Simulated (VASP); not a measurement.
# A VASP study of P (PBEsol): structure first, properties next, part 4 of 6

How well does PBEsol reproduce what experiment finds for P? The cell is relaxed first, and properties follow on it. The start is a cell from a database of measured crystal structures.

VASP 6.6.1, plane waves and PAW; the level of theory is named at each step.

So far. Step 5 (Band structure (PBEsol)): There is no gap at this level. Step 6 (Density of states (PBEsol)): The finer mesh and the other smearing move the Fermi level by +0.07 eV from the 6×5×6 run, one measure of the sampling error in the zero of the bands above. Of the states within 0.3 eV of the Fermi level, the largest shares in the PAW spheres are P p 32 % and P s 7 %. The rest lies in smaller channels or between the spheres. The relaxed cell has a, b, c = 3.328, 10.265, 4.198 Å (conventional setting).

## Step 7: Vibrations at Γ (PBEsol)

Level of this step: PBEsol; plane waves and PAW (P) (VASP).

Zone-centre modes test whether the atoms sit at a minimum within this cell. IBRION = 8 takes the force constants from linear response, which needs tightly converged orbitals.

File INCAR:

```
SYSTEM = P
PREC = Accurate
ENCUT = 400
EDIFF = 1E-08
NELM = 100
ISMEAR = 1
SIGMA = 0.2
LREAL = .FALSE.
ALGO = Normal
GGA = PS
NBANDS = 16
LORBIT = 11
LWAVE = .FALSE.
LCHARG = .FALSE.
KPAR = 4
IBRION = 8
ISIF = 2
```

File POSCAR:

```
P
1.0
    3.3284083192      0.0000000000      0.0000000000
    0.0000000000      0.0000000000      4.1979127613
    1.6642041596     -5.1323015581      0.0000000000
P
4
Direct
    0.1050608639      0.0733903978      0.7898782723
    0.3949391361      0.5733903978      0.2101217277
    0.8949391361      0.9266096022      0.2101217277
    0.6050608639      0.4266096022      0.7898782723
```

File KPOINTS:

```
Automatic mesh
0
Gamma
12 9 12
0 0 0
```

Potentials, in the order of the species: P (PBE family, release 64).

Command:

```console
$ mpirun -np 4 vasp_std
```

Output:

```text
[... set-up lines as in an earlier step ...]
 entering main loop
       N       E                     dE             d eps       ncg     rms          rms(c)
DAV:   1     0.453318446988E+02    0.45332E+02   -0.72211E+03  6880   0.864E+02
DAV:   2    -0.206493334019E+02   -0.65981E+02   -0.63754E+02  9488   0.147E+02
DAV:   3    -0.232020601694E+02   -0.25527E+01   -0.25430E+01  9192   0.312E+01
DAV:   4    -0.232261054395E+02   -0.24045E-01   -0.24039E-01  8760   0.364E+00
DAV:   5    -0.232265225496E+02   -0.41711E-03   -0.41709E-03  9400   0.433E-01    0.101E+01
DAV:   6    -0.230939932322E+02    0.13253E+00   -0.59817E-02  8168   0.139E+00    0.587E+00
DAV:   7    -0.230345380356E+02    0.59455E-01   -0.10027E-01  8760   0.181E+00    0.245E-01
DAV:   8    -0.230341548933E+02    0.38314E-03   -0.93670E-03  8056   0.622E-01    0.144E-01
DAV:   9    -0.230341777969E+02   -0.22904E-04   -0.42001E-04  9544   0.131E-01    0.701E-02
DAV:  10    -0.230341731020E+02    0.46949E-05   -0.60804E-05  8576   0.433E-02    0.273E-02
DAV:  11    -0.230341746527E+02   -0.15507E-05   -0.71631E-06  8816   0.190E-02    0.898E-03
DAV:  12    -0.230341748510E+02   -0.19826E-06   -0.44374E-07  8872   0.428E-03    0.253E-03
DAV:  13    -0.230341748148E+02    0.36129E-07   -0.55684E-08  8696   0.150E-03    0.741E-04
DAV:  14    -0.230341748213E+02   -0.64467E-08   -0.86302E-09  4944   0.554E-04
   1 F= -.23034175E+02 E0= -.23034562E+02  d E =0.116232E-02
 Linear response reoptimize wavefunctions to high precision
DAV:   1    -0.230341748244E+02   -0.30882E-08   -0.13163E-09  6120   0.259E-04
DAV:   2    -0.230341748244E+02   -0.14325E-10   -0.20063E-10  4376   0.971E-05
 Linear response DOF=           3
 Linear response progress:
  Degree of freedom:   1/  3
       N       E                     dE             d eps       ncg     rms          rms(c)
RMM:   1    -0.464832107416E-01   -0.46483E-01    0.12009E-02 51979   0.140E+00
RMM:   2    -0.429787827288E-01    0.35044E-02   -0.25068E-03 33308   0.315E-01    0.134E-01
RMM:   3    -0.430691380092E-01   -0.90355E-04   -0.13558E-04 34762   0.620E-02    0.733E-02
RMM:   4    -0.432307827358E-01   -0.16164E-03   -0.83311E-05 33777   0.430E-02    0.120E-02
RMM:   5    -0.431913003897E-01    0.39482E-04   -0.43646E-06 35540   0.116E-02    0.318E-03
RMM:   6    -0.431923676074E-01   -0.10672E-05   -0.31113E-07 36511   0.173E-03    0.219E-03
RMM:   7    -0.431962321938E-01   -0.38646E-05   -0.36711E-07 35680   0.104E-03    0.202E-04
RMM:   8    -0.431948650628E-01    0.13671E-05   -0.44748E-08 37178   0.271E-04    0.123E-04
RMM:   9    -0.431945922517E-01    0.27281E-06   -0.31699E-08 37448   0.947E-05    0.146E-05
RMM:  10    -0.431946441403E-01   -0.51889E-07   -0.15689E-08 37795   0.300E-05    0.102E-05
RMM:  11    -0.431946010206E-01    0.43120E-07    0.10833E-08 37504   0.171E-05    0.123E-06
RMM:  12    -0.431945997450E-01    0.12756E-08    0.50027E-09 36976   0.983E-06    0.969E-07
 first order change of Fermi-energy   0.23757E-04
 force on displaced ion       1 direction 1 : -10.685  -0.002   0.000
 Linear response progress:
  Degree of freedom:   2/  3
       N       E                     dE             d eps       ncg     rms          rms(c)
RMM:   1    -0.599995001040E-01   -0.60000E-01    0.38932E-03 28170   0.146E+00
RMM:   2    -0.546378135925E-01    0.53617E-02   -0.31639E-03 18285   0.346E-01    0.148E-01
RMM:   3    -0.545745814465E-01    0.63232E-04   -0.23241E-04 19094   0.779E-02    0.827E-02
RMM:   4    -0.546093840873E-01   -0.34803E-04   -0.38025E-05 19180   0.350E-02    0.275E-02
RMM:   5    -0.546300356900E-01   -0.20652E-04   -0.17515E-06 19009   0.119E-02    0.433E-03
RMM:   6    -0.546322071276E-01   -0.21714E-05   -0.34634E-07 19550   0.256E-03    0.169E-03
RMM:   7    -0.546328427634E-01   -0.63564E-06   -0.46448E-07 19762   0.966E-04    0.311E-04
RMM:   8    -0.546331515080E-01   -0.30874E-06    0.44018E-08 20204   0.250E-04    0.106E-04
RMM:   9    -0.546331008402E-01    0.50668E-07    0.82653E-08 20668   0.793E-05    0.279E-05
RMM:  10    -0.546330645157E-01    0.36325E-07    0.16267E-08 20353   0.291E-05    0.786E-06
RMM:  11    -0.546330808689E-01   -0.16353E-07   -0.14505E-08 20814   0.136E-05    0.209E-06
RMM:  12    -0.546330845406E-01   -0.36717E-08    0.20579E-10 19393   0.853E-06    0.701E-07
 first order change of Fermi-energy  -0.33371E+00
 force on displaced ion       1 direction 2 :  -0.000  -8.956  -0.550
 Linear response progress:
  Degree of freedom:   3/  3
       N       E                     dE             d eps       ncg     rms          rms(c)
RMM:   1    -0.570139697665E-01   -0.57014E-01   -0.17782E-03 29729   0.148E+00
RMM:   2    -0.495973623513E-01    0.74166E-02   -0.36391E-03 18111   0.380E-01    0.152E-01
RMM:   3    -0.495297157062E-01    0.67647E-04   -0.17039E-04 19036   0.707E-02    0.829E-02
RMM:   4    -0.495281228797E-01    0.15928E-05   -0.51937E-05 18909   0.345E-02    0.206E-02
RMM:   5    -0.495350400055E-01   -0.69171E-05   -0.15858E-06 19373   0.907E-03    0.358E-03
RMM:   6    -0.495339945977E-01    0.10454E-05    0.18801E-07 19400   0.238E-03    0.136E-03
RMM:   7    -0.495350196105E-01   -0.10250E-05    0.60608E-08 20130   0.897E-04    0.345E-04
RMM:   8    -0.495353984580E-01   -0.37885E-06   -0.28233E-08 19824   0.288E-04    0.842E-05
RMM:   9    -0.495352568129E-01    0.14165E-06    0.21989E-08 20343   0.845E-05    0.329E-05
RMM:  10    -0.495352109369E-01    0.45876E-07    0.11050E-08 20329   0.338E-05    0.603E-06
RMM:  11    -0.495352283070E-01   -0.17370E-07   -0.51598E-09 20917   0.170E-05    0.259E-06
RMM:  12    -0.495352270463E-01    0.12607E-08    0.81185E-09 19523   0.117E-05    0.676E-07
 first order change of Fermi-energy   0.12341E+01
 force on displaced ion       1 direction 3 :   0.000  -0.537 -12.581
 Linear response finished
```

The job ended after 2 min (4 MPI ranks of Intel Xeon 6975P-C (Granite Rapids), shared host; peak memory 3.5 GiB; 7.9 min of CPU time).

From OUTCAR (step 7):

```text
   k-points           NKPTS =    215   k-points in BZ     NKDIM =    215   number of bands    NBANDS=     16

   NELECT =      20.0000    total number of electrons

  Total       -0.2511837      0.2670166      0.0019607      0.0000000     -0.0000000      0.0000000
  in kB       -5.6120282      5.9657711      0.0438072      0.0000000     -0.0000000      0.0000000
  external PRESSURE =       0.1325167 kB  Pullay stress =       0.0000000 kB

 POSITION                                       TOTAL-FORCE (eV/Angst)
 -----------------------------------------------------------------------------------
      1.66420     -4.05389      0.30809        -0.000000      0.043389      0.006970
      1.66420     -1.07841      2.40704         0.000000     -0.043389      0.006970
      3.32841     -1.07841      3.88983         0.000000     -0.043389     -0.006970
      3.32841     -4.05389      1.79087        -0.000000      0.043389     -0.006970
 -----------------------------------------------------------------------------------
    total drift:                                0.000000     -0.000000      0.000000

 Eigenvectors and eigenvalues of the dynamical matrix
 ----------------------------------------------------

   1 f  =   13.634860 THz    85.670351 2PiTHz  454.809971 cm-1    56.389224 meV
             X         Y         Z           dx          dy          dz
      1.664204 -4.053893  0.308086     0.000000   -0.000051   -0.500000
      1.664204 -1.078408  2.407043     0.000000   -0.000051    0.500000
      3.328408 -1.078408  3.889826    -0.000000   -0.000051   -0.500000
      3.328408 -4.053893  1.790870    -0.000000   -0.000051    0.500000

   2 f  =   13.340503 THz    83.820853 2PiTHz  444.991286 cm-1    55.171863 meV
             X         Y         Z           dx          dy          dz
      1.664204 -4.053893  0.308086     0.000000    0.196434    0.459798
      1.664204 -1.078408  2.407043     0.000000   -0.196434    0.459798
      3.328408 -1.078408  3.889826    -0.000000   -0.196434   -0.459798
      3.328408 -4.053893  1.790870    -0.000000    0.196434   -0.459798

   3 f  =   12.500363 THz    78.542097 2PiTHz  416.967227 cm-1    51.697324 meV
             X         Y         Z           dx          dy          dz
      1.664204 -4.053893  0.308086     0.500000   -0.000000    0.000000
      1.664204 -1.078408  2.407043     0.500000   -0.000000   -0.000000
      3.328408 -1.078408  3.889826    -0.500000    0.000000    0.000000
      3.328408 -4.053893  1.790870    -0.500000    0.000000    0.000000

   4 f  =   12.332638 THz    77.488247 2PiTHz  411.372509 cm-1    51.003668 meV
             X         Y         Z           dx          dy          dz
      1.664204 -4.053893  0.308086    -0.500000    0.000000   -0.000000
      1.664204 -1.078408  2.407043     0.500000    0.000000    0.000000
      3.328408 -1.078408  3.889826    -0.500000   -0.000000   -0.000000
      3.328408 -4.053893  1.790870     0.500000    0.000000    0.000000

   5 f  =   12.195598 THz    76.627201 2PiTHz  406.801354 cm-1    50.436917 meV
             X         Y         Z           dx          dy          dz
      1.664204 -4.053893  0.308086    -0.000000   -0.499486    0.022657
      1.664204 -1.078408  2.407043    -0.000000   -0.499486   -0.022657
      3.328408 -1.078408  3.889826     0.000000    0.499486   -0.022657
      3.328408 -4.053893  1.790870     0.000000    0.499486    0.022657

   6 f  =   10.817123 THz    67.965990 2PiTHz  360.820395 cm-1    44.736007 meV
             X         Y         Z           dx          dy          dz
      1.664204 -4.053893  0.308086     0.000000    0.459798   -0.196434
      1.664204 -1.078408  2.407043    -0.000000   -0.459798   -0.196434
      3.328408 -1.078408  3.889826    -0.000000   -0.459798    0.196434
      3.328408 -4.053893  1.790870    -0.000000    0.459798    0.196434

   7 f  =    6.512207 THz    40.917405 2PiTHz  217.223854 cm-1    26.932313 meV
             X         Y         Z           dx          dy          dz
      1.664204 -4.053893  0.308086    -0.000000    0.022657    0.499486
      1.664204 -1.078408  2.407043     0.000000    0.022657   -0.499486
      3.328408 -1.078408  3.889826     0.000000   -0.022657   -0.499486
      3.328408 -4.053893  1.790870    -0.000000   -0.022657    0.499486

   8 f  =    5.376092 THz    33.778981 2PiTHz  179.327121 cm-1    22.233719 meV
             X         Y         Z           dx          dy          dz
      1.664204 -4.053893  0.308086    -0.500000   -0.000000   -0.000000
      1.664204 -1.078408  2.407043     0.500000   -0.000000    0.000000
      3.328408 -1.078408  3.889826     0.500000   -0.000000    0.000000
      3.328408 -4.053893  1.790870    -0.500000   -0.000000   -0.000000

   9 f  =    2.778895 THz    17.460309 2PiTHz   92.693944 cm-1    11.492579 meV
             X         Y         Z           dx          dy          dz
      1.664204 -4.053893  0.308086     0.000000   -0.499971    0.005343
      1.664204 -1.078408  2.407043     0.000000    0.499971    0.005343
      3.328408 -1.078408  3.889826     0.000000   -0.499971    0.005343
      3.328408 -4.053893  1.790870     0.000000    0.499971    0.005343

  10 f  =    0.000000 THz     0.000002 2PiTHz    0.000009 cm-1     0.000001 meV
             X         Y         Z           dx          dy          dz
      1.664204 -4.053893  0.308086     0.500000    0.000000   -0.000000
      1.664204 -1.078408  2.407043     0.500000    0.000000   -0.000000
      3.328408 -1.078408  3.889826     0.500000    0.000000   -0.000000
      3.328408 -4.053893  1.790870     0.500000    0.000000   -0.000000

  11 f/i=    0.001396 THz     0.008771 2PiTHz    0.046564 cm-1     0.005773 meV
             X         Y         Z           dx          dy          dz
      1.664204 -4.053893  0.308086     0.000000   -0.500000    0.000051
      1.664204 -1.078408  2.407043     0.000000   -0.500000   -0.000051
      3.328408 -1.078408  3.889826     0.000000   -0.500000    0.000051
      3.328408 -4.053893  1.790870     0.000000   -0.500000   -0.000051

  12 f/i=    0.029695 THz     0.186577 2PiTHz    0.990505 cm-1     0.122807 meV
             X         Y         Z           dx          dy          dz
      1.664204 -4.053893  0.308086     0.000000    0.005343    0.499971
      1.664204 -1.078408  2.407043     0.000000   -0.005343    0.499971
      3.328408 -1.078408  3.889826     0.000000    0.005343    0.499971
      3.328408 -4.053893  1.790870     0.000000   -0.005343    0.499971

 ELASTIC MODULI CONTR FROM IONIC RELAXATION (kBar)
 Direction    XX          YY          ZZ          XY          YZ          ZX
 --------------------------------------------------------------------------------
 XX        -108.1055   -169.0752   -303.3026     -0.0000     -0.0000     -0.0000
 YY        -169.0752  -1356.8639   -253.3777      0.0000     -0.0000      0.0000
 ZZ        -303.3026   -253.3777   -895.6528     -0.0000     -0.0000     -0.0000
 XY          -0.0000      0.0000     -0.0000   -418.1881      0.0000      0.0000
 YZ          -0.0000     -0.0000     -0.0000      0.0000   -472.4183      0.0000
 ZX          -0.0000      0.0000     -0.0000      0.0000      0.0000   -527.8254
 --------------------------------------------------------------------------------

[... 7 parts as in an earlier step ...]

[... 3 further parts left out ...]
```

Energies printed during the response cycles are not total energies of the cell.

Numbers from this step:

* bands: 16
* irreducible k-points: 215
* pressure of the cell: 0.01325 GPa
* largest force of the cell: 0.04395 eV/Å
* Fermi energy: 7.147 eV

Modes at Γ:

| mode | frequency (cm⁻¹) | symmetry |
| --- | --- | --- |
| 1 | -1.0 | acoustic |
| 2 | 0.0 | acoustic |
| 3 | 0.0 | acoustic |
| 4 | 92.7 | Bu |
| 5 | 179.3 | Bg |
| 6 | 217.2 | Bg |
| 7 | 360.8 | Ag |
| 8 | 406.8 | Bg |
| 9 | 411.4 | Au |
| 10 | 417.0 | Bg |
| 11 | 445.0 | Ag |
| 12 | 454.8 | Bu |

Displacements in mode 4 (92.7 cm⁻¹), the largest set to 1:
```
P1   0.00 -1.00  0.01
P2   0.00  1.00  0.01
P3   0.00 -1.00  0.01
P4   0.00  1.00  0.01
```

Displacements in mode 8 (406.8 cm⁻¹), the largest set to 1:
```
P1   0.00 -1.00  0.05
P2   0.00 -1.00 -0.05
P3   0.00  1.00 -0.05
P4   0.00  1.00  0.05
```

The three acoustic modes lie within 1.0 cm⁻¹ of zero, and all others are real. By the characters of their eigenvectors the optical modes sort into (cm⁻¹) Raman active: Bg 179, Bg 217, Ag 361, Bg 407, Bg 417, Ag 445; infrared active: Bu 93, Bu 455; silent: Au 411. B labels carry no number here, since it depends on the setting of the axes. With a centre of inversion no mode is active in both.

(Continued in part 5 of 6.)

[Lines on the potential files, build, host, timing and source positions are cut from VASP's logs without a mark.]

[Logs are printed without paths, hosts, clocks, repeated set-up lines and the standing remarks that a program may print on its own settings, such as how far it seeks lower states.]

[Hosts, paths, dates, database ids (printed as entryN), source tags and the programs' standing remarks are cut or masked in the printed files.]

[A measured line is paired with the nearest computed mode of its activity, which favours agreement.]

[In band tables of VASP the shares of atoms and orbitals are scaled to a sum of 1 inside the atoms' spheres.]
